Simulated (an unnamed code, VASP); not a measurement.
# GaN: VASP beside the unnamed code, part 2 of 2

One calculation is typed for both programs; each brings its own data sets. How far apart do they land? The cell is taken from a series of runs on this material, whose earlier steps may have relaxed, scaled, displaced or heated it; both programs get it as it stands.

VASP 6.6.1 and the unnamed code.

So far: Starting point; VASP: zone-centre phonons, PBE.

## Step 3: unnamed code: zone-centre phonons, PBE

Level of this step: the unnamed code beside VASP: Kohn-Sham DFT, plane waves, PBE (unnamed code).

The unnamed code runs on its PAW soft_1 files.

The same cell, functional and mesh now go to the unnamed code, which takes its cutoff from its data sets.

input.yaml reads:

```yaml
crystal:
  lattice:
    - [0.0, 2.3653906744, 2.1755829889]
    - [2.3653906744, 0.0, 2.1755829889]
    - [2.3653906744, 2.3653906744, 0.0]
  atoms:
    - { symbol: "N", position: [0.25, 0.25, 0.25] }
    - { symbol: Ga, position: [0.0, 0.0, 0.0] }
kpoints:
  mp_grid: { grid: [16, 16, 16] }
hamiltonian:
  xc: pbe
  pseudopotentials: { kind: paw, paw: { folder: soft_1 } }
scf:
  occupations: { method: fixed }
output:
  eigenvalues: true
phonons:
  method: dfpt
  dielectric: true
  rigid_motions: translations
```

Command:

```sh
> dft run input.yaml --threads 4 --pin off --max-ram 10240MiB --backend cpu --events-out ev --progress --plain --runs-dir out
```

Numbers of over 12 decimals in the logs are rounded to 6 here.

Log:

```text
Engine: dft, aarch64-unknown-linux-gnu
Pseudopotentials: kind: paw
Pseudopotential: N, paw, valence charge 5, recommended cutoff 420 eV (normal), soft_1/N.paw
Pseudopotential: Ga, paw, valence charge 13, recommended cutoff 420 eV (normal), soft_1/Ga.paw
Functional definition: PBE
  parameter kappa = 0.804
  parameter beta = 0.066725
  exchange = pbe_x(kappa = kappa, mu = beta*pi^2/3)
  correlation = pbe_c(beta = beta)
Crystal: 2 atoms, lattice volume = 24.345 Å³
Basis set: ecut = 420 eV, 483 PW (Γ), exchange–correlation on 48×48×48 points (8 copies of the dense FFT grid, shifted against one another)
Bands: 13, of which v1, the nominal top of the filled ones, is band 9 counted from 1 (8 counted from 0)
Symmetry: 8 space group operations
k-points: 2052 of 4096 (irreducible under 1 space group operation, time reversal used)
Non-local potential: N, projectors of the file, l = 0: 2, l = 1: 2, l = 2: 1
Non-local potential: Ga, projectors of the file, l = 0: 2, l = 1: 2, l = 2: 3, l = 3: 1
PAW form: soft (Blöchl's): semilocal exchange-correlation on the pseudo side does not see the compensation charge
PAW one-centre angular grid: N, 110 points (default); XC on 64 Gauss nodes
PAW one-centre angular grid: Ga, 590 points (default); XC on 64 Gauss nodes
Initial density: superposition of atomic densities (chi_scale 0.1, normalization cell, long waves kept (reshape's long-wave potential 0.00 eV rms))
Initial wavefunctions: pseudopotential atomic-orbital guess
Functional: x = pbe(κ = 0.804, μ = 0.219515), c = pbe(β = 0.066725)
SCF iter   1: F=—  HF=-4168.454597 eV  |F-HF|=—  |Δ(HF+E_count)|=         —  Δρ=1.04e-1  dr2=2.26e0  ethr=3.10e-3  ⟨swp⟩=4.0  Hψ=118118  notcnv=0  defer=3540
preconditioner: auto → none  [insulator: Δε(μ)=1.887 eV  Ē_g=18.636 eV  n_scr=8 (ndim 8)  ℏωp=31.9 eV  f_vac=0.000  ε∞_Penn≈3.9]
SCF iter   2: F=—  HF=-4167.995933 eV  |F-HF|=—  |Δ(HF+E_count)|=   4.59e-1  Δρ=5.97e-2  dr2=5.57e-1  ethr=3.10e-3  ⟨swp⟩=2.0  Hψ=62953  notcnv=0  defer=1213
SCF iter   3: F=—  HF=-4167.867608 eV  |F-HF|=—  |Δ(HF+E_count)|=   1.28e-1  Δρ=1.99e-2  dr2=5.04e-2  ethr=3.09e-3  ⟨swp⟩=2.0  Hψ=36958  notcnv=0  defer=4072
SCF iter   4: F=—  HF=-4167.862093 eV  |F-HF|=—  |Δ(HF+E_count)|=   5.52e-3  Δρ=7.48e-3  dr2=6.09e-3  ethr=2.80e-4  ⟨swp⟩=2.7  Hψ=54253  notcnv=0  defer=4104
SCF iter   5: F=—  HF=-4167.859777 eV  |F-HF|=—  |Δ(HF+E_count)|=   2.32e-3  Δρ=7.89e-4  dr2=7.40e-5  ethr=3.38e-5  ⟨swp⟩=2.0  Hψ=48858  notcnv=0  defer=4104
SCF iter   6: F=—  HF=-4167.859826 eV  |F-HF|=—  |Δ(HF+E_count)|=   4.83e-5  Δρ=2.12e-4  dr2=6.46e-6  ethr=4.11e-7  ⟨swp⟩=2.0  Hψ=47351  notcnv=0  defer=4082
SCF iter   7: F=—  HF=-4167.859825 eV  |F-HF|=—  |Δ(HF+E_count)|=   7.32e-7  Δρ=1.18e-5  dr2=1.45e-8  ethr=3.59e-8  ⟨swp⟩=2.0  Hψ=31763  notcnv=0  defer=8
SCF iter   8: F=—  HF=-4167.859825 eV  |F-HF|=—  |Δ(HF+E_count)|=   1.46e-7  Δρ=9.42e-7  dr2=2.45e-10  ethr=8.07e-11  ⟨swp⟩=2.0  Hψ=45144  notcnv=0  defer=8
SCF iter   9: F=-4167.859825 eV  HF=-4167.859825 eV  |F-HF|=9.09e-13  |Δ(HF+E_count)|=  3.09e-11  Δρ=6.03e-8  dr2=5.60e-13  ethr=1.00e-12  ⟨swp⟩=5.3  Hψ=112157  notcnv=0
SCF 1 converged in 9 iterations: F = -4167.859825 eV  dr2 = 5.60e-13
  greatest PAW one-centre occupation: 0.995 electrons in one spin orbital (limit 2), on the Ga atom at site 1 (counted from 0), in its partial waves of l = 2
NSCF: frozen V_eff on 3 k-points
DFPT response loops at Γ: preconditioner auto → none (the input reference at scf.mixing.eps_inf says where Resta's filter doesn't serve); β = 0.50; Broyden in place of MSR1
── the response to a field inside a basis, on 18×18×18 k-points: an SCF that follows is theirs, and a resumed run solves both again ──
Bands: 10, of which v1, the nominal top of the filled ones, is band 9 counted from 1 (8 counted from 0)
k-points: 1539
Initial density: handed on by an earlier stage of this run
Initial wavefunctions: pseudopotential atomic-orbital guess (no wavefunctions were taken with the density)
Eigensolver: Dense (1539 Hₖ)
SCF iter   1: F=—  HF=-4167.861000 eV  |F-HF|=—  |Δ(HF+E_count)|=         —  Δρ=4.00e-4  dr2=1.13e-5  ethr=1.00e-1
preconditioner: auto → none  [insulator: Δε(μ)=1.179 eV  Ē_g=14.853 eV  n_scr=8 (ndim 8)  ℏωp=31.9 eV  f_vac=0.002  ε∞_Penn≈5.6]
SCF iter   2: F=—  HF=-4167.861002 eV  |F-HF|=—  |Δ(HF+E_count)|=   1.69e-6  Δρ=2.68e-4  dr2=6.45e-6  ethr=6.29e-8
SCF iter   3: F=—  HF=-4167.861005 eV  |F-HF|=—  |Δ(HF+E_count)|=   2.97e-6  Δρ=9.10e-5  dr2=2.10e-6  ethr=3.58e-8
SCF iter   4: F=-4167.861003 eV  HF=-4167.861004 eV  |F-HF|=5.17e-8  |Δ(HF+E_count)|=   1.34e-6  Δρ=2.04e-5  dr2=7.88e-8  ethr=1.17e-8
SCF 1 converged in 4 iterations: F = -4167.861003 eV  dr2 = 7.88e-8
DFPT response loops at Γ: mixed as the last ones told, above
WARN: field response: ε∞ stands inside a basis, on 18×18×18 points; the force constants stand on the 16×16×16 k-mesh, whose period is 13.31 times the interband length at k = (0.0000, 0.0000, 0.0000), direct gap 1.087 eV, under 14: take them and everything formed from them as unconverged, and compare with a denser kpoints.mp_grid
SCF converged after 9 iterations
Free energy (F): -4167.859825 eV
Harris-Foulkes:  -4167.859825 eV  (|F-HF|=9.09e-13)
Internal energy: -4167.859825 eV  (E = F + TS)
E sigma→0 (E₀):  -4167.859825 eV
Fermi energy:    8.947304 eV
--- Per-component energies (eV) ---
  E_band       = -20.466644
  E_kinetic    = 238.251423
  E_local      = -1460.100932  (includes V_loc(G=0)·N_el)
  E_nonlocal   = -54.946042
  E_hartree    = 910.830047
  E_xc         = -121.456057
  E_vxc        = -129.780948  (∫ρ·V_xc dr)
  E_paw        = -2124.193856  (= ΣΔE_a)
  E_vpaw       = -435.550860  (= ΣTr[D̂ρ^β])
  E_aug_tail   = 0.000638  (compensation charges beyond the density's cutoff)
  E_ewald      = -1556.245046
  E_smearing   = -0.000000  (= −TS)
  E_closure    = 0.000000  (closes the sum)
  Σ components = -4167.859825   (vs F -4167.859825, Δ=0.00e0)
--- Band table (eV; the first three rows and the last of 2052) ---
  k-point 0: bands = [... 5 lower, -4.4670, 8.6241, 8.6241, 8.9473, 10.0345, 18.5489, 18.7883, 18.7883]
  k-point 1: bands = [... 5 lower, -4.4667, 8.1478, 8.5775, 8.8277, 10.5155, 18.3680, 18.8139, 18.8280]
  k-point 2: bands = [... 5 lower, -4.4653, 7.1780, 8.4486, 8.7207, 11.2523, 17.8591, 18.9057, 19.0165]
  k-point 2051: bands = [... 5 lower, -3.1848, 2.1100, 7.5687, 8.1125, 12.8145, 17.1667, 18.2273, 19.5250]
--- Phonons (Γ-DFPT): 4 representative perturbations + reference, on 2052 of 4096 k-points (Σ response iterations 12) ---
  k mesh reduced under 1 symmetry operation, with k and −k counted as one. Each operation leaves every solved perturbation unchanged. A smaller set is not considered because the run solves the response to a homogeneous field
  ASR residual: 3.583e-5 → 0.000e0 eV/Å²; symmetrization residual: 2.905e-6 eV/Å²
  ASR residual per site (eV/Å²): 2.65e-6 3.58e-5
  Γ frequencies (cm⁻¹): 0.00 0.00 0.00 475.02 490.23 490.23
  ε∞ (high-frequency dielectric tensor):
        6.532732     0.000000    -0.000000
        0.000000     6.532732     0.000000
       -0.000000     0.000000     6.485515
  ε⁰ (static dielectric tensor: ions relaxed, cell fixed):
       12.091388    -0.000000    -0.000000
       -0.000000    12.091388     0.000000
       -0.000000     0.000000    11.696411
  ε⁰ − ε∞ (ionic part):
        5.558656    -0.000000     0.000000
       -0.000000     5.558656    -0.000000
        0.000000    -0.000000     5.210897
  softest optical mode at Γ: 475.02 cm⁻¹; the repairs (sum rule, projections) moved no ω² at Γ by more than (0.69 cm⁻¹)²
  Born effective charges Z* (e; rows j = field, columns β = displacement):
    site 0:
        -2.77650    0.00000    0.00000
         0.00000   -2.77650   -0.00000
        -0.00000   -0.00000   -2.60486
    site 1:
         2.77650    0.00000   -0.00000
        -0.00000    2.77650    0.00000
         0.00000    0.00000    2.60486
  Z* charge neutrality: 1.900e-5 e pre-enforcement
  solved inside a basis spanned on kpoints, on 18×18×18 k-points transformed towards the longest dipole: ε∞ is read to err by 1.7e-2, Z* by 1.4e-2 e (field_mesh: kpoints solves on kpoints); Z* is corrected for what the basis lacks
  optical modes at Γ without the LO–TO term, one row a degenerate level:
      ω (cm⁻¹)  modes    IR ((D/Å)²/amu)
        475.02      1            13.4212
        490.23      2            30.4963
  optical modes at Γ + LO–TO along q̂ = [1.0000, 0.0000, 0.0000]:
      ω (cm⁻¹)  modes    IR ((D/Å)²/amu)
        475.02      1            13.4212
        490.23      1            15.2482
        666.94      1            15.2482
  optical modes at Γ + LO–TO along q̂ = [0.0000, 1.0000, 0.0000]:
      ω (cm⁻¹)  modes    IR ((D/Å)²/amu)
        475.02      1            13.4212
        490.23      1            15.2482
        666.94      1            15.2482
  optical modes at Γ + LO–TO along q̂ = [0.0000, 0.0000, 1.0000]:
      ω (cm⁻¹)  modes    IR ((D/Å)²/amu)
        490.23      2            30.4963
        637.92      1            13.4212
```

It took 2.3 min on 4 threads of Arm Neoverse V2, shared host; peak memory 3.1 GiB.

The column dr2 measures how far the density is from self-consistency, as an energy; F and HF (Harris–Foulkes) agree once it is small.

## Step 4: Side by side

Known differences besides the potentials themselves: fixed occupations in the unnamed code, narrow Gaussian smearing in VASP; VASP's response is taken on the typed mesh, the unnamed code refines its own for the field response alone; the cutoff is 420 eV in the unnamed code and 600 eV in VASP; VASP's log repeats an internal error in its field response. Total energies have different zeros and are not compared.

The two programs side by side:

| quantity | unnamed code | VASP | difference |
| --- | --- | --- | --- |
| ε∞ xx | 6.53 | 6.50 | +0.47 % |
| ε∞ yy | 6.53 | 6.50 | +0.47 % |
| ε∞ zz | 6.49 | 6.50 | -0.17 % |
| Born charge of N1 (mean of the diagonal) (e) | -2.72 | -2.72 | 0.00 |
| Born charge of Ga2 (mean of the diagonal) (e) | 2.72 | 2.72 | 0.00 |
| optical mode 1 (cm⁻¹) | 475.0 | 472.7 | +0.49 % |
| optical mode 2 to 3 (cm⁻¹) | 490.2 | 487.2 | +0.61 % |

Modes are paired by rising frequency, not by their patterns, so a pair may set unlike modes beside each other; they are those without the splitting of longitudinal modes.

## Step 5: Outcome

```
r.m.s. difference of the optical zone-centre modes, each program's sorted by frequency (zone-centre phonons, PBE) : 2.8 cm⁻¹
difference in optical mode 2 to 3 (zone-centre phonons, PBE)                                                      : +0.6 %
```

What this shows: The r.m.s. difference of the optical zone-centre modes, each program's sorted by frequency is 2.8 cm⁻¹ (zone-centre phonons, PBE). Among the rows given in per cent, the largest difference of the zone-centre phonons, PBE pair is in optical mode 2 to 3, +0.6 %. Such differences can come from data sets, numerical settings and the points named under the comparisons, not from the functional's error against experiment.

[Lines on the potential files, build, host, timing and source positions are cut from VASP's logs without a mark.]

[Logs are printed without paths, hosts, clocks, repeated set-up lines and the standing remarks that a program may print on its own settings, such as how far it seeks lower states.]

[Hosts, paths, dates, database ids (printed as entryN), source tags and the programs' standing remarks are cut or masked in the printed files.]

[VASP runs that did not converge can be left out without a line of their own.]
